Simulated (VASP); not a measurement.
**YTl under changes of volume**

One of the cells (26.916 Å³/atom); the others are scaled copies at fixed shape and fractional positions:

```
Tl Y
1.0
     3.77584    0.00000    0.00000
     0.00000    3.77584    0.00000
     0.00000    0.00000    3.77584
Tl Y
1 1
Direct
  0.00000 0.00000 0.00000
  0.50000 0.50000 0.50000
```

* Program: VASP 6.6.1
* Functional: PBE
* Potentials or basis: VASP PAW PBE potentials, release 64 (Tl_d, Y_sv)
* Cutoff: 520 eV
* k mesh: 7 × 7 × 7
* Occupations: fermi-dirac, width 0.05 eV
* Spin: no spin polarisation

| volume (Å³/atom) | energy over the lowest point (meV/atom) | pressure (GPa) |
| --- | --- | --- |
| 24.805 | 51.58 | 6.9 |
| 25.333 | 31.78 | 5.2 |
| 25.861 | 17.29 | 3.7 |
| 26.916 | 1.88 | 1.1 |
| 27.444 | 0.00 | 0.0 |
| 27.972 | ? | ? |

Q: What does the run at 27.972 Å³/atom give?

A: Energy over the lowest point 1.48 meV/atom; pressure -1.0 GPa.

Worked out: A Birch-Murnaghan fit of order 3 (a polynomial in V^(-2/3)) to the other rows has its minimum at 27.47 Å³/atom, just outside them, with B0 = V·E''(V) = 52 GPa and B' = 5.0. It gives 1.44 meV/atom at 27.972 Å³/atom, against the run's 1.48, and -dE/dV = -0.9 GPa, against -1.0.

Energies are extrapolated to zero smearing.

Run times: 6 timed runs behind this (PBE equation of state; inputs of 2 atoms) took 29 to 41 s of wall time each (median 35 s), on one MPI rank of AMD EPYC 7R43 (Zen 3). Launch command: `mpirun -np 1 vasp_std > vasp.out`. The hosts were shared with other jobs, which can slow a run.
